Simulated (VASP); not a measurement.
# MoW (Cmmm) in VASP: further runs, part 2 of 2

VASP 6.6.1. The steps go on from the part before.

**4. Single point, PBEsol**

INCAR reads:

```
SYSTEM = MoW
PREC = Accurate
ENCUT = 520
EDIFF = 1E-7
ISMEAR = 0
SIGMA = 0.15
LREAL = .False.
LASPH = .True.
NELM = 100
ALGO = Normal
ISIF = 2
LWAVE = .False.
LCHARG = .False.
GGA = PS
NBANDS = 21
```

KPOINTS reads:

```
Automatic mesh
0
Gamma
  20 20 12
  0 0 0
```

POSCAR reads:

```
MoW
1.0
    1.6671969332     -2.3586765631      0.0000000000
    1.6671969332      2.3586765631      0.0000000000
    0.0000000000      0.0000000000      4.0258976120
Mo W
1 1
Direct
    0.0000000000      0.0000000000      0.0000000000
    0.5000000000      0.5000000000      0.5000000000
```

Potentials or basis: VASP PAW PBE potentials, release 64 (Mo_sv, W_sv).

Launch:

```
cat potpaw_PBE.64/Mo_sv/POTCAR potpaw_PBE.64/W_sv/POTCAR > POTCAR
mpirun -np 1 vasp_std > vasp.out
```

OUTCAR:

```text
SYSTEM = MoW
   PREC = Accurate
   ENCUT = 520
   EDIFF = 1E-7
   ISMEAR = 0
   LREAL = .False.
   LASPH = .True.
   NELM = 100
   ISIF = 2
   GGA = PS

 ion  position               nearest neighbor table
   1  0.000  0.000  0.000-   2 2.61   2 2.61   2 2.61   2 2.61   2 3.10   2 3.10   2 3.10   2 3.10

   2  0.500  0.500  0.500-   1 2.61   1 2.61   1 2.61   1 2.61   1 3.10   1 3.10   1 3.10   1 3.10

  LATTYP: Found a base centered orthorhombic cell.
 ALAT       =     3.3343938664
 B/A-ratio  =     1.4147558193
 C/A-ratio  =     1.2073851420

  Lattice vectors:

 A1 = (   1.6671969332,  -2.3586765631,   0.0000000000)
 A2 = (   1.6671969332,   2.3586765631,   0.0000000000)
 A3 = (   0.0000000000,   0.0000000000,   4.0258976120)

Analysis of symmetry for initial positions (statically):
=====================================================================
 Subroutine PRICEL returns:
 Original cell was already a primitive cell.

 Routine SETGRP: Setting up the symmetry group for a
 base centered orthorhombic supercell.

 Subroutine GETGRP returns: Found  8 space group operations
 (whereof  8 operations were pure point group operations)
 out of a pool of  8 trial point group operations.

The static configuration has the point symmetry D_2h.

Analysis of symmetry for dynamics (positions and initial velocities):
=====================================================================
 Subroutine PRICEL returns:
 Original cell was already a primitive cell.

 Routine SETGRP: Setting up the symmetry group for a
 base centered orthorhombic supercell.

 Subroutine GETGRP returns: Found  8 space group operations
 (whereof  8 operations were pure point group operations)
 out of a pool of  8 trial point group operations.

The dynamic configuration has the point symmetry D_2h.

 Subroutine INISYM returns: Found  8 space group operations
 (whereof  8 operations are pure point group operations),
 and found     1 'primitive' translations

----------------------------------------------------------------------------------------

                                     Primitive cell

  volume of cell :      31.6627

  direct lattice vectors                    reciprocal lattice vectors
     1.667196933 -2.358676563  0.000000000     0.299904582 -0.211983282  0.000000000
     1.667196933  2.358676563  0.000000000     0.299904582  0.211983282  0.000000000
     0.000000000  0.000000000  4.025897612     0.000000000  0.000000000  0.248391811

  length of vectors
     2.888407995  2.888407995  4.025897612     0.367259677  0.367259677  0.248391811

  position of ions in fractional coordinates (direct lattice)
     0.000000000  0.000000000  0.000000000
     0.500000000  0.500000000  0.500000000

  ion indices of the primitive-cell ions
   primitive index   ion index
                 1           1
                 2           2

----------------------------------------------------------------------------------------

 KPOINTS: Automatic mesh

Automatic generation of k-mesh.
 Grid dimensions read from file:
 generate k-points for:   20   20   12

 Generating k-lattice:

  Cartesian coordinates                     Fractional coordinates (reciprocal lattice)
     0.014995229 -0.010599164  0.000000000     0.050000000  0.000000000  0.000000000
     0.014995229  0.010599164  0.000000000     0.000000000  0.050000000  0.000000000
     0.000000000  0.000000000  0.020699318     0.000000000  0.000000000  0.083333333

  Length of vectors
     0.018362984  0.018362984  0.020699318

  Shift w.r.t. Gamma in fractional coordinates (k-lattice)
     0.000000000  0.000000000  0.000000000

 Subroutine IBZKPT returns following result:
 ===========================================

 Found    777 irreducible k-points:

 Following reciprocal coordinates:
            Coordinates               Weight
  0.000000  0.000000  0.000000      1.000000
  0.050000  0.000000  0.000000      4.000000
  0.100000  0.000000  0.000000      4.000000
  0.150000 -0.000000  0.000000      4.000000
  0.200000  0.000000  0.000000      4.000000
  0.250000 -0.000000  0.000000      4.000000
[... 16 lines left out ...]
 -0.400000  0.050000  0.000000      4.000000
 -0.350000  0.050000  0.000000      4.000000
 [... further k-points ...]
   k-points           NKPTS =    777   k-points in BZ     NKDIM =    777   number of bands    NBANDS=     21
   number of dos      NEDOS =    301   number of ions     NIONS =      2
   total plane-waves  NPLWV =  17280
   dimension x,y,z NGX =    24 NGY =   24 NGZ =   30
   dimension x,y,z NGXF=    48 NGYF=   48 NGZF=   60
   ions per type =               1   1
   NGX,Y,Z   is equivalent  to a cutoff of  13.81, 13.81, 12.39 a.u.
   NGXF,Y,Z  is equivalent  to a cutoff of  27.63, 27.63, 24.78 a.u.
 SYSTEM =  MoW
   PREC   = accura    normal or accurate (medium, high low for compatibility)
   ISTART =      0    job   : 0-new  1-cont  2-samecut
   ICHARG =      2    charge: 1-file 2-atom 10-const
   ISPIN  =      1    spin polarized calculation?
   LNONCOLLINEAR =      F non collinear calculations
   LSORBIT =      F    spin-orbit coupling
   LASPH  =      T    aspherical Exc in radial PAW
   ENCUT  =  520.0 eV  38.22 Ry    6.18 a.u.   5.37  5.37  7.49*2*pi/ulx,y,z
   NELM   =    100;   NELMIN=  2; NELMDL= -5     # of ELM steps
   EDIFF  = 0.1E-06   stopping-criterion for ELM
   LREAL  =      F    real-space projection
   EDIFFG = 0.1E-05   stopping-criterion for IOM
   NSW    =      0    number of steps for IOM
   IBRION =     -1    ionic relax: 0-MD 1-quasi-New 2-CG
   NFREE  =      0    steps in history (QN), initial steepest desc. (CG)
   ISIF   =      2    stress and relaxation
   ISYM   =      2    0-nonsym 1-usesym 2-fastsym
   POTIM  = 0.5000    time-step for ionic-motion
   TEBEG  =    0.0;   TEEND  =   0.0 temperature during run
   PSTRESS=    0.0 pullay stress
   NELECT =      28.0000    total number of electrons
   NUPDOWN=      -1.0000    fix difference up-down
   EMIN   =  10.00;   EMAX   =-10.00  energy-range for DOS
   EFERMI =   0.00;   METHOD = LEGACY
   ISMEAR =     0;   SIGMA  =   0.15  broadening in eV -4-tet -1-fermi 0-gaus
   EFERMI_NEDOS =   21; number of points for ismear=-14 and -15
   IALGO  =     38    algorithm
   IMIX   =      4    mixing-type and parameters
     AMIX     =   0.40;   BMIX     =  1.00
     AMIX_MAG =   1.60;   BMIX_MAG =  1.00
  volume/ion in A,a.u.               =      15.83       106.84
  Fermi-wavevector in a.u.,A,eV,Ry     =   1.571369  2.969457 33.595511  2.469200
  Thomas-Fermi vector in A             =   2.672963
   LORBIT       =      0    0 simple, 1 ext, 2 COOP (PROOUT), +10 PAW based schemes
   GGA     = PS    functional components
   LHFCALC =     F    Hartree Fock is set to
   AEXX    =    0.0000 exact exchange contribution
   IVDW    =     0    specifies the selected vdW correction
   LEPSILON=     F    determine dielectric tensor
   LRPA    =     F    only Hartree local field effects (RPA)
 non-spin polarized calculation
 Gauss-broadening in eV      SIGMA  =   0.15
  energy-cutoff  :      520.00
  volume of cell :       31.66
 maximum number of plane-waves:       869
 NGX is ok and might be reduce to    24
   NGX = 11   NGY = 11   NGZ = 15

 number of electron      28.0000000 magnetization

 Free energy of the ion-electron system (eV)
  ---------------------------------------------------
  ext. energy  EPLUGINS =         0.00000000
  ---------------------------------------------------
  free energy    TOTEN  =       -25.20837292 eV

  energy without entropy =      -25.19429942  energy(sigma->0) =      -25.20133617

 E-fermi :  11.8027     XC(G=0): -13.5991

 val. band max:       11.8022776165   @ k =  -0.4000   0.3000   0.1667
 cond. band min:      11.8027390472   @ k =   0.5000   0.0500   0.4167
 fundamental gap:      0.0004614307
 Fermi energy:        11.8026825246

 k-point     1 :       0.0000    0.0000    0.0000
  band No.  band energies     occupation
      1     -62.2971      2.00000
      2     -49.1959      2.00000
      3     -26.7534      2.00000
      4     -26.3652      2.00000
      5     -26.1322      2.00000
      6     -23.1616      2.00000
[... 13 lines left out ...]
     20      18.4604      0.00000
     21      22.1241      0.00000
[... 529 lines left out ...]
 k-point    24 :      -0.3500    0.0500    0.0000
  band No.  band energies     occupation
      1     -62.2692      2.00000
      2     -49.1436      2.00000
      3     -26.6958      2.00000
      4     -26.5870      2.00000
      5     -26.2456      2.00000
      6     -23.4803      2.00000
[... 13 lines left out ...]
     20      20.2759      0.00000
     21      23.8976      0.00000

 [... further k-points ...]

------------------------ aborting loop because EDIFF is reached ----------------------------------------

  FORCE on cell =-STRESS in cart. coord.  units (eV):
  Direction    XX          YY          ZZ          XY          YZ          ZX
  --------------------------------------------------------------------------------------
  -------------------------------------------------------------------------------------
  Total       -2.1698817     -2.5775890      3.9845991      0.0000000      0.0000000      0.0000000
  in kB     -109.7990597   -130.4296209    201.6263071      0.0000000      0.0000000      0.0000000
  external PRESSURE =     -12.8674578 kB  Pullay stress =       0.0000000 kB

 VOLUME and BASIS-vectors are now :
 -----------------------------------------------------------------------------
  energy-cutoff  :      520.00
  volume of cell :       31.66
      direct lattice vectors                 reciprocal lattice vectors
     1.667196933 -2.358676563  0.000000000     0.299904582 -0.211983282  0.000000000
     1.667196933  2.358676563  0.000000000     0.299904582  0.211983282  0.000000000
     0.000000000  0.000000000  4.025897612     0.000000000  0.000000000  0.248391811

 POSITION                                       TOTAL-FORCE (eV/Angst)
 -----------------------------------------------------------------------------------
      0.00000      0.00000      0.00000         0.000000      0.000000      0.000000
      1.66720      0.00000      2.01295         0.000000      0.000000      0.000000
 -----------------------------------------------------------------------------------
    total drift:                                0.000000      0.000000     -0.000000

  FREE ENERGIE OF THE ION-ELECTRON SYSTEM (eV)
  ---------------------------------------------------
  free  energy   TOTEN  =       -25.2083729231 eV

  energy  without entropy=      -25.1942994246  energy(sigma->0) =      -25.20133617
```

stdout:

```text
POSCAR found type information on POSCAR MoW
 POSCAR found :  2 types and       2 ions
 scaLAPACK will be used
 -----------------------------------------------------------------------------
|                                                                             |
|                                                                             |
|     You enforced a specific xc type in the INCAR file but a different       |
|     I HOPE YOU KNOW WHAT YOU ARE DOING!                                     |
|                                                                             |
 -----------------------------------------------------------------------------

 LDA part: xc-table for (Slater+PW92), standard interpolation
 POSCAR, INCAR and KPOINTS ok, starting setup
 FFT: planning ... GRIDC
 FFT: planning ... GRID_SOFT
 FFT: planning ... GRID
 WAVECAR not read
 entering main loop
```

Wall time 3.5 min (1 thread of AMD EPYC 9R45 (Zen 5), shared host); peak memory 0.54 GiB.

Results:

| Item | Value |
| --- | --- |
| Free energy | -25.2084 eV |
| Pressure | -1.3 GPa |
| Band gap on the k mesh | none (metal or under the smearing width) |

Stress tensor (GPa, compression positive):
```
-10.98   0.00   0.00
  0.00 -13.04   0.00
  0.00   0.00  20.16
```

Levels at points of the mesh, in eV from the Fermi level:
```csv
k point,band 10,band 11,band 12,band 13,band 14,band 15,band 16,band 17,band 18,band 19
"(0.00, 0.00, 0.00)",-5.86,-3.86,-2.83,-1.36,-0.24,1.24,1.99,2.12,3.02,3.24
"(0.50, 0.00, 0.00)",-3.97,-2.45,-2.30,-2.29,-2.14,0.72,1.32,1.62,2.16,5.31
"(0.50, 0.50, 0.00)",-5.83,-5.36,-4.46,0.27,2.88,3.55,3.89,4.15,4.91,6.27
"(0.00, 0.00, 0.50)",-5.13,-2.37,-2.35,-0.74,-0.68,0.32,0.61,0.89,0.92,1.12
"(0.50, 0.00, 0.50)",-5.44,-3.29,-3.19,0.82,1.04,1.14,1.30,2.83,3.09,4.50
"(0.50, 0.50, 0.50)",-3.93,-3.51,-3.39,-1.19,-0.85,0.37,0.54,3.28,4.39,7.51
```

Caveat: the PAW data sets were made with another functional, which shifts forces and pressure a little. The run has no spin-orbit coupling, so splittings on W are missing.
